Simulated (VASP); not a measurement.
# Pm3Hf (Pm-3m) in VASP: reference runs

Aim: a first look at Pm3Hf with PBE, on the cell as given.

Program: VASP 6.6.1. These are calculated values, not measurements. Logs are shortened: lines on timing, memory, paths and dates and some standing lists are left out, and cuts for length are marked.

**1. The crystal as given**

Symmetry: Pm-3m, No. 221, cubic system. Conventional cell: a = 4.973 Å, b = 4.973 Å, c = 4.973 Å, α = 90.00°, β = 90.00°, γ = 90.00°. Hf (site symmetry m-3m) has 12 Pm at 3.52 Å as nearest neighbours. Pm (site symmetry 4/mmm) is surrounded by 4 Hf at 3.52 Å and 8 Pm at 3.52 Å.

The cell comes from a database or a generator and needn't be the stable form of this composition.

**2. Single point, PBE, collinear spin, ferromagnetic start**

INCAR reads:

```
SYSTEM = Pm3Hf
PREC     = Accurate       ! precision mode
ENCUT    = 520            ! plane-wave cutoff, eV
EDIFF    = 1E-7           ! SCF threshold, eV
ISMEAR   = -1             ! smearing method
SIGMA    = 0.05           ! smearing width, eV
LREAL    = .FALSE.        ! projectors in reciprocal space
LASPH    = .TRUE.         ! aspherical terms in the spheres
NELM     = 100            ! most SCF steps
ALGO     = Normal         ! electronic algorithm
ISIF     = 2              ! what is computed and relaxed
LWAVE    = .FALSE.        ! write WAVECAR
LCHARG   = .TRUE.         ! write CHGCAR
ISPIN    = 2              ! spin polarisation
MAGMOM   = 0 4 4 4        ! initial moments
LORBIT   = 11             ! projections on sites
LMAXMIX  = 6              ! l up to which the mixer works
GGA      = PE             ! functional
LELF     = .TRUE.         ! ELF
LVHAR    = .TRUE.       
NBANDS   = 40             ! bands
```

KPOINTS reads:

```
regular mesh
0
G
  6 6 6
  0 0 0
```

POSCAR reads:

```
Pm3Hf
1.0
    4.9726360000      0.0000000000      0.0000000000
    0.0000000000      4.9726360000      0.0000000000
    0.0000000000      0.0000000000      4.9726360000
Hf Pm
1 3
Direct
    0.0000000000      0.0000000000      0.0000000000
    0.5000000000      0.5000000000      0.0000000000
    0.0000000000      0.5000000000      0.5000000000
    0.5000000000      0.0000000000      0.5000000000
```

Potentials or basis: VASP PAW PBE potentials, release 64 (Hf_pv, Pm).

Started as:

```bash
cat potpaw_PBE.64/Hf_pv/POTCAR potpaw_PBE.64/Pm/POTCAR > POTCAR
mpirun -np 1 vasp_std > vasp.out
```

OUTCAR:

```text
SYSTEM = Pm3Hf
   PREC = Accurate
   ENCUT = 520
   EDIFF = 1E-7
   ISMEAR = -1
   LREAL = .FALSE.
   LASPH = .TRUE.
   NELM = 100
   ISIF = 2
   ISPIN = 2
   LORBIT = 11
   GGA = PE

 ion  position               nearest neighbor table
   1  0.000  0.000  0.000-   2 3.52   3 3.52   4 3.52   3 3.52   4 3.52   2 3.52   3 3.52   3 3.52
                             2 3.52   4 3.52   4 3.52   2 3.52
   2  0.500  0.500  0.000-   1 3.52   3 3.52   4 3.52   3 3.52   4 3.52   1 3.52   4 3.52   4 3.52
                             1 3.52   3 3.52   3 3.52   1 3.52
   3  0.000  0.500  0.500-   1 3.52   2 3.52   4 3.52   1 3.52   2 3.52   1 3.52   4 3.52   1 3.52
                             2 3.52   4 3.52   2 3.52   4 3.52
   4  0.500  0.000  0.500-   1 3.52   2 3.52   3 3.52   1 3.52   2 3.52   2 3.52   3 3.52   2 3.52
                             1 3.52   3 3.52   1 3.52   3 3.52

  LATTYP: Found a simple cubic cell.
 ALAT       =     4.9726360000

  Lattice vectors:

 A1 = (   4.9726360000,   0.0000000000,   0.0000000000)
 A2 = (   0.0000000000,   4.9726360000,   0.0000000000)
 A3 = (   0.0000000000,   0.0000000000,   4.9726360000)

Analysis of symmetry for initial positions (statically):
=====================================================================
 Subroutine PRICEL returns:
 Original cell was already a primitive cell.

 Routine SETGRP: Setting up the symmetry group for a
 simple cubic supercell.

 Subroutine GETGRP returns: Found 48 space group operations
 (whereof 48 operations were pure point group operations)
 out of a pool of 48 trial point group operations.

The static configuration has the point symmetry O_h .

Analysis of symmetry for dynamics (positions and initial velocities):
=====================================================================
 Subroutine PRICEL returns:
 Original cell was already a primitive cell.

 Routine SETGRP: Setting up the symmetry group for a
 simple cubic supercell.

 Subroutine GETGRP returns: Found 48 space group operations
 (whereof 48 operations were pure point group operations)
 out of a pool of 48 trial point group operations.

The dynamic configuration has the point symmetry O_h .

Analysis of structural, dynamic, and magnetic symmetry:
=====================================================================
 Subroutine PRICEL returns:
 Original cell was already a primitive cell.

 Routine SETGRP: Setting up the symmetry group for a
 simple cubic supercell.

 Subroutine GETGRP returns: Found 48 space group operations
 (whereof 48 operations were pure point group operations)
 out of a pool of 48 trial point group operations.

The overall configuration has the point symmetry O_h .

 Subroutine INISYM returns: Found 48 space group operations
 (whereof 48 operations are pure point group operations),
 and found     1 'primitive' translations

----------------------------------------------------------------------------------------

                                     Primitive cell

  volume of cell :     122.9589

  direct lattice vectors                    reciprocal lattice vectors
     4.972636000  0.000000000  0.000000000     0.201100583  0.000000000  0.000000000
     0.000000000  4.972636000  0.000000000     0.000000000  0.201100583  0.000000000
     0.000000000  0.000000000  4.972636000     0.000000000  0.000000000  0.201100583

  length of vectors
     4.972636000  4.972636000  4.972636000     0.201100583  0.201100583  0.201100583

  position of ions in fractional coordinates (direct lattice)
     0.000000000  0.000000000  0.000000000
     0.500000000  0.500000000  0.000000000
     0.000000000  0.500000000  0.500000000
     0.500000000  0.000000000  0.500000000

  ion indices of the primitive-cell ions
   primitive index   ion index
                 1           1
                 2           2
                 3           3
                 4           4

----------------------------------------------------------------------------------------

 KPOINTS: regular mesh

Automatic generation of k-mesh.
 Grid dimensions read from file:
 generate k-points for:    6    6    6

 Generating k-lattice:

  Cartesian coordinates                     Fractional coordinates (reciprocal lattice)
     0.033516764  0.000000000  0.000000000     0.166666667  0.000000000  0.000000000
     0.000000000  0.033516764  0.000000000     0.000000000  0.166666667  0.000000000
     0.000000000  0.000000000  0.033516764     0.000000000  0.000000000  0.166666667

  Length of vectors
     0.033516764  0.033516764  0.033516764

  Shift w.r.t. Gamma in fractional coordinates (k-lattice)
     0.000000000  0.000000000  0.000000000

 Subroutine IBZKPT returns following result:
 ===========================================

 Found     20 irreducible k-points:

 Following reciprocal coordinates:
            Coordinates               Weight
  0.000000  0.000000  0.000000      1.000000
  0.166667  0.000000  0.000000      6.000000
  0.333333  0.000000  0.000000      6.000000
  0.500000  0.000000  0.000000      3.000000
  0.166667  0.166667  0.000000     12.000000
  0.333333  0.166667  0.000000     24.000000
[... 12 lines left out ...]
  0.500000  0.500000  0.333333      6.000000
  0.500000  0.500000  0.500000      1.000000
   k-points           NKPTS =     20   k-points in BZ     NKDIM =     20   number of bands    NBANDS=     40
   number of dos      NEDOS =    301   number of ions     NIONS =      4
   total plane-waves  NPLWV =  64000
   dimension x,y,z NGX =    40 NGY =   40 NGZ =   40
   dimension x,y,z NGXF=    80 NGYF=   80 NGZF=   80
   ions per type =               1   3
   NGX,Y,Z   is equivalent  to a cutoff of  13.37, 13.37, 13.37 a.u.
   NGXF,Y,Z  is equivalent  to a cutoff of  26.75, 26.75, 26.75 a.u.
 SYSTEM =  Pm3Hf
   PREC   = accura    normal or accurate (medium, high low for compatibility)
   ISTART =      0    job   : 0-new  1-cont  2-samecut
   ICHARG =      2    charge: 1-file 2-atom 10-const
   ISPIN  =      2    spin polarized calculation?
   LNONCOLLINEAR =      F non collinear calculations
   LSORBIT =      F    spin-orbit coupling
   LASPH  =      T    aspherical Exc in radial PAW
   ENCUT  =  520.0 eV  38.22 Ry    6.18 a.u.   9.25  9.25  9.25*2*pi/ulx,y,z
   NELM   =    100;   NELMIN=  2; NELMDL= -5     # of ELM steps
   EDIFF  = 0.1E-06   stopping-criterion for ELM
   LREAL  =      F    real-space projection
   EDIFFG = 0.1E-05   stopping-criterion for IOM
   NSW    =      0    number of steps for IOM
   IBRION =     -1    ionic relax: 0-MD 1-quasi-New 2-CG
   NFREE  =      0    steps in history (QN), initial steepest desc. (CG)
   ISIF   =      2    stress and relaxation
   ISYM   =      2    0-nonsym 1-usesym 2-fastsym
   POTIM  = 0.5000    time-step for ionic-motion
   TEBEG  =    0.0;   TEEND  =   0.0 temperature during run
   PSTRESS=    0.0 pullay stress
   NELECT =      55.0000    total number of electrons
   NUPDOWN=      -1.0000    fix difference up-down
   EMIN   =  10.00;   EMAX   =-10.00  energy-range for DOS
   EFERMI =   0.00;   METHOD = LEGACY
   ISMEAR =    -1;   SIGMA  =   0.05  broadening in eV -4-tet -1-fermi 0-gaus
   EFERMI_NEDOS =   21; number of points for ismear=-14 and -15
   IALGO  =     38    algorithm
   IMIX   =      4    mixing-type and parameters
     AMIX     =   0.40;   BMIX     =  1.00
     AMIX_MAG =   1.60;   BMIX_MAG =  1.00
  volume/ion in A,a.u.               =      30.74       207.44
  Fermi-wavevector in a.u.,A,eV,Ry     =   1.252014  2.365963 21.327651  1.567538
  Thomas-Fermi vector in A             =   2.385934
   LORBIT       =     11    0 simple, 1 ext, 2 COOP (PROOUT), +10 PAW based schemes
   GGA     = PE    functional components
   LHFCALC =     F    Hartree Fock is set to
   AEXX    =    0.0000 exact exchange contribution
   IVDW    =     0    specifies the selected vdW correction
   LEPSILON=     F    determine dielectric tensor
   LRPA    =     F    only Hartree local field effects (RPA)
 spin polarized calculation
  energy-cutoff  :      520.00
  volume of cell :      122.96
 maximum number of plane-waves:      3362
 NGX is ok and might be reduce to    40
   NGX = 19   NGY = 19   NGZ = 19

 number of electron      55.0000005 magnetization      15.9271275

 Free energy of the ion-electron system (eV)
  ---------------------------------------------------
  ext. energy  EPLUGINS =         0.00000000
  ---------------------------------------------------
  free energy    TOTEN  =       -32.40306498 eV

  energy without entropy =      -32.25267968  energy(sigma->0) =      -32.32787233

 E-fermi :   5.7425     XC(G=0): -10.2055

 val. band max:        5.7360761992   @ k =   0.5000   0.5000   0.0000
 cond. band min:       5.7439679210   @ k =   0.5000   0.5000   0.1667
 fundamental gap:      0.0078917217
 Fermi energy:         5.7424533602

 spin component 1

 k-point     1 :       0.0000    0.0000    0.0000
  band No.  band energies     occupation
      1     -32.8208      1.00000
      2     -32.6434      1.00000
      3     -32.6433      1.00000
      4     -25.4823      1.00000
      5     -25.4823      1.00000
      6     -25.4823      1.00000
[... 31 lines left out ...]
     38       5.7854      0.29756
     39       5.9202      0.02779

 k-point     2 :       0.1667    0.0000    0.0000
  band No.  band energies     occupation
      1     -32.8105      1.00000
      2     -32.6540      1.00000
      3     -32.6432      1.00000
      4     -25.4822      1.00000
      5     -25.4822      1.00000
      6     -25.4821      1.00000
[... 745 lines left out ...]
     38       5.8773      0.06318
     39       6.0365      0.00278

 k-point    20 :       0.5000    0.5000    0.5000
  band No.  band energies     occupation
      1     -32.7014      1.00000
      2     -32.7014      1.00000
      3     -32.7014      1.00000
      4     -25.4847      1.00000
      5     -25.4847      1.00000
      6     -25.4847      1.00000
[... 31 lines left out ...]
     38       5.9081      0.03510
     39       6.0536      0.00198
 Fermi energy:         5.7424533602

 spin component 2

 k-point     1 :       0.0000    0.0000    0.0000
  band No.  band energies     occupation
      1     -30.6896      1.00000
      2     -30.4881      1.00000
      3     -30.4880      1.00000
      4     -25.3174      1.00000
      5     -25.3174      1.00000
      6     -25.3174      1.00000
[... 31 lines left out ...]
     38       8.8600      0.00000
     39       8.8600      0.00000

 k-point     2 :       0.1667    0.0000    0.0000
  band No.  band energies     occupation
      1     -30.6780      1.00000
      2     -30.5001      1.00000
      3     -30.4879      1.00000
      4     -25.3173      1.00000
      5     -25.3173      1.00000
      6     -25.3171      1.00000
[... 745 lines left out ...]
     38       8.8400      0.00000
     39       8.8539      0.00000

 k-point    20 :       0.5000    0.5000    0.5000
  band No.  band energies     occupation
      1     -30.5538      1.00000
      2     -30.5538      1.00000
      3     -30.5538      1.00000
      4     -25.3197      1.00000
      5     -25.3197      1.00000
      6     -25.3197      1.00000
[... 31 lines left out ...]
     38       8.8837      0.00000
     39       8.9020      0.00000
 [bands above 39 left out]

------------------------ aborting loop because EDIFF is reached ----------------------------------------

  FORCE on cell =-STRESS in cart. coord.  units (eV):
  Direction    XX          YY          ZZ          XY          YZ          ZX
  --------------------------------------------------------------------------------------
  -------------------------------------------------------------------------------------
  Total       -0.5264584     -0.5264584     -0.5264584     -0.0000000     -0.0000000      0.0000000
  in kB       -6.8598503     -6.8598503     -6.8598503     -0.0000000     -0.0000000      0.0000000
  external PRESSURE =      -6.8598503 kB  Pullay stress =       0.0000000 kB

 VOLUME and BASIS-vectors are now :
 -----------------------------------------------------------------------------
  energy-cutoff  :      520.00
  volume of cell :      122.96
      direct lattice vectors                 reciprocal lattice vectors
     4.972636000  0.000000000  0.000000000     0.201100583  0.000000000  0.000000000
     0.000000000  4.972636000  0.000000000     0.000000000  0.201100583  0.000000000
     0.000000000  0.000000000  4.972636000     0.000000000  0.000000000  0.201100583

 POSITION                                       TOTAL-FORCE (eV/Angst)
 -----------------------------------------------------------------------------------
      0.00000      0.00000      0.00000         0.000000      0.000000      0.000000
      2.48632      2.48632      0.00000         0.000000      0.000000      0.000000
      0.00000      2.48632      2.48632         0.000000      0.000000      0.000000
      2.48632      0.00000      2.48632         0.000000      0.000000      0.000000
 -----------------------------------------------------------------------------------
    total drift:                               -0.000000     -0.000000     -0.000000

  FREE ENERGIE OF THE ION-ELECTRON SYSTEM (eV)
  ---------------------------------------------------
  free  energy   TOTEN  =       -32.4030649753 eV

  energy  without entropy=      -32.2526796834  energy(sigma->0) =      -32.32787233

 total charge

# of ion       s       p       d       f       tot
--------------------------------------------------
    1        0.423   6.196   1.404   0.000   8.024
    2        2.051   5.490   0.540   4.347  12.427
    3        2.051   5.490   0.540   4.347  12.427
    4        2.051   5.490   0.540   4.347  12.427
--------------------------------------------------
tot          6.575  22.666   3.023  13.041  45.305

 magnetization (x)

# of ion       s       p       d       f       tot
--------------------------------------------------
    1       -0.005   0.095   0.271   0.000   0.361
    2       -0.005   0.035   0.176   4.322   4.528
    3       -0.005   0.035   0.176   4.322   4.528
    4       -0.005   0.035   0.176   4.322   4.528
--------------------------------------------------
tot         -0.020   0.200   0.800  12.966  13.946
```

Wall time 12 min (1 thread of Intel Xeon Platinum 8375C at 2.90GHz (Ice Lake), shared host); peak memory 0.4 GiB.

Results:

```
Free energy                                           : -32.4031 eV
Pressure                                              : -0.7 GPa
Band gap on the k mesh                                : none (metal or under the smearing width)
Net moment                                            : 15.93 μB per cell
Site moments                                          : Hf +0.36; Pm +4.53 μB
Valence electrons inside the program's atomic spheres : Hf 8.02; Pm 12.43
```

Levels at points of the mesh, in eV from the Fermi level:
Spin up:
| k point | band 31 | band 32 | band 33 | band 34 | band 35 | band 36 | band 37 | band 38 | band 39 | band 40 |
| --- | --- | --- | --- | --- | --- | --- | --- | --- | --- | --- |
| (0.00, 0.00, 0.00) | -0.33 | -0.17 | -0.17 | -0.17 | -0.05 | 0.04 | 0.04 | 0.04 | 0.18 | 0.18 |
| (0.50, 0.00, 0.00) | -0.40 | -0.28 | -0.28 | -0.22 | -0.22 | 0.09 | 0.09 | 0.15 | 0.18 | 0.37 |
| (0.50, 0.50, 0.00) | -0.38 | -0.32 | -0.31 | -0.23 | -0.23 | -0.01 | 0.11 | 0.11 | 0.11 | 0.29 |
| (0.50, 0.50, 0.50) | -0.17 | -0.16 | 0.04 | 0.04 | 0.04 | 0.17 | 0.17 | 0.17 | 0.31 | 0.31 |
Spin down:
| k point | band 16 | band 17 | band 18 | band 19 | band 20 | band 21 | band 22 | band 23 |
| --- | --- | --- | --- | --- | --- | --- | --- | --- |
| (0.00, 0.00, 0.00) | -4.28 | -1.71 | -1.57 | -1.57 | -0.70 | -0.70 | -0.70 | 2.31 |
| (0.50, 0.00, 0.00) | -2.59 | -1.67 | -0.44 | -0.34 | 0.01 | 0.78 | 0.85 | 0.85 |
| (0.50, 0.50, 0.00) | -1.78 | -0.35 | -0.35 | -0.15 | 0.43 | 0.47 | 0.75 | 0.75 |
| (0.50, 0.50, 0.50) | -2.77 | -1.21 | -1.21 | -1.21 | 1.33 | 1.33 | 1.81 | 1.81 |

Caveat: the magnetic or orbital state may not be the lowest; without U or exact exchange the f levels are misplaced, which can close gaps and shift moments and volumes. Spin-orbit coupling is left out, which matters for the levels of Hf, Pm.
